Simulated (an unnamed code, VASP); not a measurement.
## CsBr in two plane-wave programs

Aim: how closely do two programs agree when they are given the same cell, functional and k mesh? The cell is taken from a series of runs on this material, whose earlier steps may have relaxed, scaled, displaced or heated it; both programs get it as it stands.

Calculated with the unnamed code; plane waves, with VASP 6.6.1 beside it; PBE.

### Step 1. Starting point

It takes space group Pm-3m (No. 221, cubic). Conventional cell: a = 4.387 Å, b = 4.387 Å, c = 4.387 Å, α = 90.00°, β = 90.00°, γ = 90.00°. Nearest to Cs lie 8 Br at 3.80 Å. Nearest to Br lie 8 Cs at 3.80 Å. Farther neighbours and most contacts between anions are not listed.

Structure file:

```cif
data_structure
_symmetry_space_group_name_H-M 'P 1'
_symmetry_Int_Tables_number 1
_cell_length_a 4.3866
_cell_length_b 4.3866
_cell_length_c 4.3866
_cell_angle_alpha 90.000
_cell_angle_beta 90.000
_cell_angle_gamma 90.000
_cell_volume 84.41
loop_
_atom_site_label
_atom_site_type_symbol
_atom_site_fract_x
_atom_site_fract_y
_atom_site_fract_z
_atom_site_occupancy
Cs1 Cs 0.00000 0.00000 0.00000 1
Br2 Br 0.50000 0.50000 0.50000 1
```

### Step 2. VASP: relaxation of cell and atoms, PBE

The relaxed volume is the usual yardstick between codes: in a stiff, nearly cubic crystal its relative difference is about their pressure difference at one cell divided by the bulk modulus.

Lines of VASP's logs that name or quote its potential files are left out.

INCAR reads:

```
SYSTEM = CsBr
PREC = Accurate
ENCUT = 500
EDIFF = 1E-07
NELM = 120
ISMEAR = 0
SIGMA = 0.01
LREAL = .FALSE.
ALGO = Normal
GGA = PE
NBANDS = 14
LORBIT = 11
LWAVE = .FALSE.
LCHARG = .FALSE.
ISIF = 3
IBRION = 2
NSW = 80
EDIFFG = -0.005
LASPH = .TRUE.
GGA_COMPAT = .FALSE.
NELMIN = 4
EFERMI = MIDGAP
```

POSCAR reads:

```
CsBr
1.0
    4.3866320000      0.0000000000      0.0000000000
    0.0000000000      4.3866320000      0.0000000000
    0.0000000000      0.0000000000      4.3866320000
Cs Br
1 1
Direct
    0.0000000000      0.0000000000      0.0000000000
    0.5000000000      0.5000000000      0.5000000000
```

KPOINTS reads:

```
Automatic mesh
0
Gamma
6 6 6
0 0 0
```

PAW data sets: Cs_sv and Br (PBE family, release 64).

Launch:

```
$ mpirun -np 1 vasp_std
```

Numbers of over 12 decimals in the logs are rounded to 6 here.

The log of the run:

```text
[banner, memory and clock lines left out]
running    1 mpi-ranks, on    1 nodes
 distrk:  each k-point on    1 cores,    1 groups
 distr:  one band on    1 cores,    1 groups

 POSCAR found type information on POSCAR CsBr
 POSCAR found :  2 types and       2 ions
 LDA part: xc-table for (Slater+PW92), standard interpolation
 POSCAR, INCAR and KPOINTS ok, starting setup
 FFT: planning ... GRIDC
 FFT: planning ... GRID_SOFT
 FFT: planning ... GRID
 WAVECAR not read
 entering main loop
       N       E                     dE             d eps       ncg     rms          rms(c)
DAV:   1     0.915913704540E+02    0.91591E+02   -0.61864E+03   560   0.920E+02
DAV:   2     0.115724884953E+01   -0.90434E+02   -0.82418E+02   792   0.159E+02
DAV:   3    -0.623937156625E+01   -0.73966E+01   -0.73715E+01   770   0.509E+01
DAV:   4    -0.630664951573E+01   -0.67278E-01   -0.67271E-01   614   0.578E+00
DAV:   5    -0.630705234179E+01   -0.40283E-03   -0.40282E-03   734   0.458E-01    0.180E+00
DAV:   6    -0.606144600511E+01    0.24561E+00   -0.24292E-01   650   0.262E+00    0.105E+00
DAV:   7    -0.602110134349E+01    0.40345E-01   -0.13068E-01   692   0.190E+00    0.615E-01
DAV:   8    -0.602423604049E+01   -0.31347E-02   -0.14331E-02   620   0.749E-01    0.122E-01
DAV:   9    -0.602413893276E+01    0.97108E-04   -0.16598E-03   692   0.221E-01    0.710E-02
DAV:  10    -0.602424351896E+01   -0.10459E-03   -0.20276E-04   626   0.104E-01    0.160E-02
DAV:  11    -0.602424761558E+01   -0.40966E-05   -0.25917E-05   656   0.315E-02    0.980E-03
DAV:  12    -0.602424710240E+01    0.51318E-06   -0.50095E-06   608   0.137E-02    0.997E-04
DAV:  13    -0.602424725492E+01   -0.15251E-06   -0.21488E-07   658   0.312E-03    0.146E-03
DAV:  14    -0.602424736952E+01   -0.11460E-06   -0.57390E-08   448   0.150E-03    0.111E-04
DAV:  15    -0.602424736384E+01    0.56751E-08   -0.72530E-09   316   0.561E-04
   1 F= -.60242474E+01 E0= -.60242474E+01  d E =-.602425E+01
 curvature:   0.00 expect dE= 0.000E+00 dE for cont linesearch  0.000E+00
 trial: gam= 0.00000 g(F)=  0.000E+00 g(S)=  0.681E-04 ort = 0.000E+00 (trialstep = 0.100E+01)
 search vector abs. value=  0.681E-04
 bond charge predicted
       N       E                     dE             d eps       ncg     rms          rms(c)
DAV:   1    -0.602476853108E+01   -0.52116E-03   -0.80698E-03   572   0.515E-01    0.972E-02
DAV:   2    -0.602438938049E+01    0.37915E-03   -0.48163E-04   566   0.118E-01    0.396E-02
DAV:   3    -0.602430356071E+01    0.85820E-04   -0.23287E-04   572   0.834E-02    0.151E-02
DAV:   4    -0.602429922490E+01    0.43358E-05   -0.63118E-06   626   0.156E-02    0.536E-03
DAV:   5    -0.602429876560E+01    0.45930E-06   -0.59519E-07   602   0.483E-03    0.245E-03
DAV:   6    -0.602429857287E+01    0.19273E-06   -0.35352E-08   358   0.143E-03    0.581E-04
DAV:   7    -0.602429857022E+01    0.26442E-08   -0.10389E-08   298   0.663E-04
   2 F= -.60242986E+01 E0= -.60242986E+01  d E =-.512064E-04
 trial-energy change:   -0.000051  1 .order   -0.000052   -0.000068   -0.000036
 step:   2.5597(harm=  2.0922)  dis= 0.00000  next Energy=    -6.024324 (dE=-0.765E-04)
 bond charge predicted
       N       E                     dE             d eps       ncg     rms          rms(c)
DAV:   1    -0.602545539729E+01   -0.11568E-02   -0.19600E-02   572   0.801E-01    0.151E-01
DAV:   2    -0.602453157402E+01    0.92382E-03   -0.11722E-03   566   0.183E-01    0.617E-02
DAV:   3    -0.602432364619E+01    0.20793E-03   -0.56472E-04   572   0.130E-01    0.235E-02
DAV:   4    -0.602431485652E+01    0.87897E-05   -0.15392E-05   614   0.244E-02    0.835E-03
DAV:   5    -0.602431413882E+01    0.71769E-06   -0.14351E-06   596   0.749E-03    0.381E-03
DAV:   6    -0.602431385181E+01    0.28701E-06   -0.85573E-08   442   0.223E-03    0.901E-04
DAV:   7    -0.602431384895E+01    0.28572E-08   -0.25306E-08   298   0.103E-03
   3 F= -.60243138E+01 E0= -.60243138E+01  d E =-.664851E-04
 curvature:  -0.85 expect dE=-0.268E-05 dE for cont linesearch -0.268E-05
 trial: gam= 0.00000 g(F)=  0.725E-68 g(S)=  0.313E-05 ort =-0.146E-04 (trialstep = 0.131E+01)
 search vector abs. value=  0.313E-05
 reached required accuracy - stopping structural energy minimisation
```

Hardware: 1 MPI rank of Intel Xeon 6975P-C (Granite Rapids), shared host.

Parts of OUTCAR (step 2):

```text
ion  position               nearest neighbor table
   1  0.000  0.000  0.000-
   2  0.500  0.500  0.500-

  LATTYP: Found a simple cubic cell.
 ALAT       =     4.3866320000

 Subroutine GETGRP returns: Found 48 space group operations
 (whereof 48 operations were pure point group operations)

The static configuration has the point symmetry O_h .

 Found     20 irreducible k-points:

   k-points           NKPTS =     20   k-points in BZ     NKDIM =     20   number of bands    NBANDS=     14

   dimension x,y,z NGX =    32 NGY =   32 NGZ =   32
   dimension x,y,z NGXF=    64 NGYF=   64 NGZF=   64

   ENCUT  =  500.0 eV  36.75 Ry    6.06 a.u.   8.00  8.00  8.00*2*pi/ulx,y,z

   NELECT =      16.0000    total number of electrons

 k-points in reciprocal lattice and weights: Automatic mesh
   0.00000000  0.00000000  0.00000000       0.005
   0.16666667  0.00000000  0.00000000       0.028
   0.33333333  0.00000000  0.00000000       0.028
   0.50000000  0.00000000  0.00000000       0.014
   0.16666667  0.16666667  0.00000000       0.056
   0.33333333  0.16666667  0.00000000       0.111
   0.50000000  0.16666667  0.00000000       0.056
   0.33333333  0.33333333  0.00000000       0.056
   0.50000000  0.33333333  0.00000000       0.056
[...]
0.50000000  0.50000000  0.33333333       0.028
   0.50000000  0.50000000  0.50000000       0.005

 average (electrostatic) potential at core
       1 -50.2304       2 -63.7378

 E-fermi :   1.4712

 k-point     1 :       0.0000    0.0000    0.0000
  band No.  band energies     occupation
    ...
      4      -7.1698      2.00000
      5      -7.1698      2.00000
      6      -0.6684      2.00000
      7      -0.6684      2.00000
      8      -0.6684      2.00000
      9       3.5862      0.00000
     10       4.3242      0.00000
     11       4.3242      0.00000
     12       8.2257      0.00000
     13       8.2257      0.00000
    ...

 k-point     2 :       0.1667    0.0000    0.0000
  band No.  band energies     occupation
    ...
      4      -7.1503      2.00000
      5      -7.1503      2.00000
      6      -1.0265      2.00000
      7      -0.7059      2.00000
      8      -0.7059      2.00000
      9       4.1865      0.00000
     10       4.4890      0.00000
     11       4.8641      0.00000
     12       8.0817      0.00000
     13       8.0817      0.00000
    ...

 k-point     3 :       0.3333    0.0000    0.0000
  band No.  band energies     occupation
    ...
      4      -7.1106      2.00000
      5      -7.1106      2.00000
      6      -1.5930      2.00000
      7      -0.7835      2.00000
      8      -0.7835      2.00000
      9       4.9202      0.00000
     10       5.4523      0.00000
     11       6.0653      0.00000
     12       7.9379      0.00000
     13       7.9379      0.00000
    ...

  Total       -0.0065807     -0.0065807     -0.0065807     -0.0000000     -0.0000000      0.0000000
  in kB       -0.1242001     -0.1242001     -0.1242001     -0.0000000     -0.0000000      0.0000000
  external PRESSURE =      -0.1242001 kB  Pullay stress =       0.0000000 kB

  energy-cutoff  :      500.00
  volume of cell :       84.89
      direct lattice vectors                 reciprocal lattice vectors
     4.394942117 -0.000000000  0.000000000     0.227534282  0.000000000 -0.000000000
     0.000000000  4.394942117  0.000000000     0.000000000  0.227534282 -0.000000000
     0.000000000  0.000000000  4.394942117    -0.000000000  0.000000000  0.227534282

 POSITION                                       TOTAL-FORCE (eV/Angst)
 -----------------------------------------------------------------------------------
      0.00000      0.00000      0.00000        -0.000000     -0.000000      0.000000
      2.19747      2.19747      2.19747         0.000000      0.000000      0.000000
 -----------------------------------------------------------------------------------
    total drift:                                0.000000      0.000000     -0.000000

  FREE ENERGIE OF THE ION-ELECTRON SYSTEM (eV)
  ---------------------------------------------------
  free  energy   TOTEN  =        -6.0243138490 eV

  energy  without entropy=       -6.0243138490  energy(sigma->0) =       -6.02431385

 reached required accuracy - stopping structural energy minimisation

 total charge
# of ion       s       p       d       tot
------------------------------------------
    1        1.834   4.707   0.025   6.567
    2        1.601   3.276   0.001   4.878
--------------------------------------------------
tot          3.436   7.983   0.026  11.445

[... 3 further parts left out ...]
```

### Step 3. The unnamed code: relaxation of cell and atoms, PBE

Unnamed-code runs on norm-conserving files, of PseudoDojo where its log says so.

The same cell, functional and mesh now go to the unnamed code, which takes its cutoff from its data sets.

input.yaml reads:

```yaml
crystal:
  lattice:
    - [4.3866322231, 0.0, 0.0]
    - [0.0, 4.3866322231, 0.0]
    - [0.0, 0.0, 4.3866322231]
  atoms:
    - { symbol: Cs, position: [0.0, 0.0, 0.0] }
    - { symbol: Br, position: [0.5, 0.5, 0.5] }
kpoints:
  mp_grid: { grid: [6, 6, 6] }
hamiltonian:
  xc: pbe
  pseudopotentials: { kind: nc, accuracy: standard }
scf:
  occupations: { method: fixed }
output:
  forces: true
  stress: true
  eigenvalues: true
relax:
  adjacent_minimum: "off"
  f_tol: 0.001
  max_steps: 60
  cell: { stress_tol: 0.01 }
```

Launch:

```
$ dft run input.yaml --threads 4 --pin off --max-ram 7168MiB --backend cpu --events-out ev --progress --plain --runs-dir out
```

The log of the run:

```text
Engine: dft, aarch64-unknown-linux-gnu
Pseudopotentials: kind: nc
Pseudopotential: Cs, nc, valence charge 9, recommended cutoff 680.284656 eV (normal), Cs.nc.paw (PseudoDojo's, or run here from an input of PseudoDojo's; its table is named by hamiltonian.pseudopotentials.accuracy)
Pseudopotential: Br, nc, valence charge 7, recommended cutoff 625.861884 eV (normal), Br.nc.paw (PseudoDojo's, or run here from an input of PseudoDojo's; its table is named by hamiltonian.pseudopotentials.accuracy)
Functional definition: PBE
  parameter kappa = 0.804
  parameter beta = 0.066725
  exchange = pbe_x(kappa = kappa, mu = beta*pi^2/3)
  correlation = pbe_c(beta = beta)
Crystal: 2 atoms, lattice volume = 84.410 Å³
Basis set: ecut = 680.284656 eV, 3407 PW (Γ), exchange–correlation on 80×80×80 points (8 copies of the dense FFT grid, shifted against one another)
Bands: 12, of which v1, the nominal top of the filled ones, is band 8 counted from 1 (7 counted from 0)
Symmetry: 48 space group operations
Space group: Pm-3m (ITA 221), of the structure as read, at distance tolerance 4.4e-5 Å
k-points: 20 of 216
Non-local potential: Cs, projectors of the file, l = 0: 2, l = 1: 2, l = 2: 2, l = 3: 2
Non-local potential: Br, projectors of the file, l = 0: 2, l = 1: 2, l = 2: 2
Initial density: superposition of atomic densities (chi_scale 0.1, normalization cell, long waves kept (reshape's long-wave potential 0.00 eV rms))
Initial wavefunctions: pseudopotential atomic-orbital guess
Functional: x = pbe(κ = 0.804, μ = 0.219515), c = pbe(β = 0.066725)
SCF iter   1: F=—  HF=-1068.246695 eV  |F-HF|=—  |Δ(HF+E_count)|=         —  Δρ=2.60e-2  dr2=1.26e0  ethr=3.10e-3  ⟨swp⟩=6.5  Hψ=1457  notcnv=0  defer=16
preconditioner: auto → Resta (q_TF=auto, 2.068 Å⁻¹)  ε∞=2.8  [insulator: Δε(μ)=3.058 eV  Ē_g=11.209 eV  n_scr=18 (ndim 8)  ℏωp=15.1 eV  f_vac=0.000  ε∞_Penn≈2.8]
SCF iter   2: F=—  HF=-1067.821766 eV  |F-HF|=—  |Δ(HF+E_count)|=   4.25e-1  Δρ=8.17e-3  dr2=1.53e-1  ethr=3.10e-3  ⟨swp⟩=3.9  Hψ=619  notcnv=0  defer=33
SCF iter   3: F=—  HF=-1067.768857 eV  |F-HF|=—  |Δ(HF+E_count)|=   5.29e-2  Δρ=2.70e-3  dr2=1.13e-2  ethr=9.54e-4  ⟨swp⟩=2.8  Hψ=435  notcnv=0  defer=36
SCF iter   4: F=—  HF=-1067.771190 eV  |F-HF|=—  |Δ(HF+E_count)|=   2.33e-3  Δρ=6.01e-4  dr2=3.77e-4  ethr=7.04e-5  ⟨swp⟩=2.6  Hψ=567  notcnv=0  defer=36
SCF iter   5: F=—  HF=-1067.771594 eV  |F-HF|=—  |Δ(HF+E_count)|=   4.03e-4  Δρ=9.11e-5  dr2=1.27e-5  ethr=2.36e-6  ⟨swp⟩=2.0  Hψ=440  notcnv=0  defer=36
SCF iter   6: F=—  HF=-1067.771614 eV  |F-HF|=—  |Δ(HF+E_count)|=   2.08e-5  Δρ=1.82e-5  dr2=2.51e-7  ethr=7.91e-8  ⟨swp⟩=2.0  Hψ=386  notcnv=0  defer=36
SCF iter   7: F=-1067.771615 eV  HF=-1067.771615 eV  |F-HF|=2.71e-9  |Δ(HF+E_count)|=   2.69e-7  Δρ=1.95e-6  dr2=3.46e-9  ethr=6.25e-10  ⟨swp⟩=11.2  Hψ=2101  notcnv=0
SCF 1 converged in 7 iterations: F = -1067.771615 eV  dr2 = 3.46e-9
relax step   1: F+E_penalty+E_count = -1067.77161455 eV  Δ(F+E_penalty+E_count) = +0.000e0 eV  max|allowed force component| = 5.752e-31 eV/Å  Δτ_max = 0.0000 Å  P = +0.008 GPa  Ω = 84.410 Å³  (7 SCF iters, dr2 threshold 1.00e-7 eV, accepted)
Initial density: handed on by an earlier stage of this run
Initial wavefunctions: pseudopotential atomic-orbital guess (no wavefunctions were taken with the density)
iter 1 solved again at ethr=3.89e-6 eV; its pass at ethr=3.10e-3 eV (dr2=6.23e-4 eV) is discarded
SCF iter   1: F=—  HF=-1067.771611 eV  |F-HF|=—  |Δ(HF+E_count)|=         —  Δρ=2.64e-6  dr2=4.35e-9  ethr=3.89e-6  ⟨swp⟩=3.8  Hψ=2149  notcnv=0  defer=36
eigensolver tolerance schedule: the retry pair's looser diagonalisation over-reported the residual by 143061.22 of it (diagonalisation noise at an unbounded share of the residual, at the tolerance the schedule requests for it); recorded, not acted on — ethr = c·dr2/N_el stays at c = 1.0e-1
preconditioner: auto → Resta (q_TF=auto, 2.068 Å⁻¹)  ε∞=2.7  [insulator: Δε(μ)=4.260 eV  Ē_g=11.608 eV  n_scr=18 (ndim 8)  ℏωp=15.1 eV  f_vac=0.000  ε∞_Penn≈2.7]
SCF iter   2: F=—  HF=-1067.771615 eV  |F-HF|=—  |Δ(HF+E_count)|=   3.94e-6  Δρ=1.35e-6  dr2=1.20e-9  ethr=2.72e-11  ⟨swp⟩=4.8  Hψ=757  notcnv=0  defer=34
SCF iter   3: F=—  HF=-1067.771615 eV  |F-HF|=—  |Δ(HF+E_count)|=  9.62e-10  Δρ=6.09e-7  dr2=1.72e-10  ethr=7.53e-12  ⟨swp⟩=2.2  Hψ=325  notcnv=0  defer=34
SCF iter   4: F=—  HF=-1067.771615 eV  |F-HF|=—  |Δ(HF+E_count)|=  4.42e-10  Δρ=9.92e-8  dr2=6.96e-12  ethr=1.08e-12  ⟨swp⟩=2.0  Hψ=379  notcnv=0  defer=34
SCF iter   5: F=—  HF=-1067.771615 eV  |F-HF|=—  |Δ(HF+E_count)|=  2.27e-11  Δρ=4.90e-8  dr2=9.71e-13  ethr=4.35e-14 (applied; sched 1.00e-12)  ⟨swp⟩=2.0  Hψ=385  notcnv=0  defer=34
SCF iter   6: F=-1067.771615 eV  HF=-1067.771615 eV  |F-HF|=0.00e0  |Δ(HF+E_count)|=    0.00e0  Δρ=1.15e-8  dr2=5.30e-14  ethr=1.00e-12  ⟨swp⟩=10.2  Hψ=1877  notcnv=0
SCF 2 converged in 6 iterations: F = -1067.771615 eV  dr2 = 5.30e-14
relax step   2: F+E_penalty+E_count = -1067.77161455 eV  Δ(F+E_penalty+E_count) = -1.020e-9 eV  max|allowed force component| = 1.298e-30 eV/Å  Δτ_max = 0.0000 Å  P = +0.008 GPa  Ω = 84.410 Å³  stress off target by 8.03e-3 GPa  SCF on the basis re-selected at this cell (its energy is not comparable with the rows above)  (6 SCF iters)
basis re-selected at this cell: Δ(F+E_penalty+E_count) = -1.020e-9 eV, ΔP = -0.000 GPa vs the last step (what re-selecting the basis moved, of the pressure what is left beyond the Pulay correction that the steps carried, after the strain that the cell walked since its last selection, with what the two solves' SCF thresholds leave and, on support functions, any second-order correction that the steps lacked; it is no m [...]
SCF converged after 6 iterations
Free energy (F): -1067.771615 eV
Harris-Foulkes:  -1067.771615 eV  (|F-HF|=0.00e0)
Internal energy: -1067.771615 eV  (E = F + TS)
E sigma→0 (E₀):  -1067.771615 eV
Fermi energy:    2.577512 eV
--- Per-component energies (eV) ---
  E_band       = -65.826130
  E_kinetic    = 260.190686
  E_local      = -503.906858  (includes V_loc(G=0)·N_el)
  E_nonlocal   = 147.925450
  E_hartree    = 128.706938
  E_xc         = -329.448464
  E_vxc        = -227.449282  (∫ρ·V_xc dr)
  E_ewald      = -771.239367
  E_smearing   = -0.000000  (= −TS)
  E_closure    = 0.000000  (closes the sum)
  Σ components = -1067.771615   (vs F -1067.771615, Δ=0.00e0)
--- Forces (eV/Å), atoms counted from 1 ---
  atom   1  Cs    -0.00000000     0.00000000     0.00000000
  atom   2  Br     0.00000000     0.00000000     0.00000000
  max |Σ_I F_I| component: 1.61e-30 eV/Å
--- Stress (GPa, compression-positive) ---
        0.008028      -0.000000       0.000000
       -0.000000       0.008028      -0.000000
        0.000000      -0.000000       0.008028
  P = ⅓ Tr σ = 0.0080 GPa (0.080 kbar)
--- Band table (eV; the first three rows and the last of 20) ---
  k-point 0: bands = [... 4 lower, -3.9239, 2.5570, 2.5570, 2.5570, 6.8377, 7.5580, 7.5580, 11.4883]
  k-point 1: bands = [... 4 lower, -3.9040, 2.1969, 2.5196, 2.5196, 7.4412, 7.7219, 8.0970, 11.3303]
  k-point 2: bands = [... 4 lower, -3.8634, 1.6272, 2.4421, 2.4421, 8.1544, 8.7114, 9.3064, 11.1873]
  k-point 19: bands = [... 4 lower, -4.2632, 1.5513, 1.5513, 1.5513, 10.5857, 10.5857, 10.5857, 11.3928]
--- Relaxed structure (1 steps of the walk, 1 accepted, 1 SCFs on fresh bases) ---
  F+E_penalty+E_count = -1067.77161455 eV   max|allowed force component| = 1.298e-30 eV/Å   (the final SCF, on the basis selected at the relaxed cell)
  cell:  # Å, volume = 84.4100 Å³
    - [4.3866322231, 0.0, 0.0]
    - [0.0, 4.3866322231, 0.0]
    - [0.0, 0.0, 4.3866322231]
  atoms:
    - { symbol: Cs, position: [0.0, 0.0, 0.0] }
    - { symbol: Br, position: [0.5, 0.5, 0.5] }
```

It took 3.2 s on 4 threads of Arm Neoverse N1, shared host; peak memory 0.38 GiB.

### Step 4. Differences

Known differences besides the potentials themselves: fixed occupations in the unnamed code, narrow Gaussian smearing in VASP; the cutoff is 680.285 eV in the unnamed code and 500 eV in VASP; the unnamed code adds a Pulay correction to the stress that steers its cell, VASP none. Total energies have different zeros and are not compared.

Compared:

```csv
quantity,unnamed code,VASP,difference
volume (Å³),84.41,84.89,-0.57 %
"edge a after relaxation, in the typed setting (Å)",4.387,4.395,-0.19 %
```

[end of part 1 of 2]

[Lines on the potential files, build, host, timing and source positions are cut from VASP's logs without a mark.]

[Logs are printed without paths, hosts, clocks, repeated set-up lines and the standing remarks that a program may print on its own settings, such as how far it seeks lower states.]

[Hosts, paths, dates, database ids (printed as entryN), source tags and the programs' standing remarks are cut or masked in the printed files.]

[VASP runs that did not converge can be left out without a line of their own.]
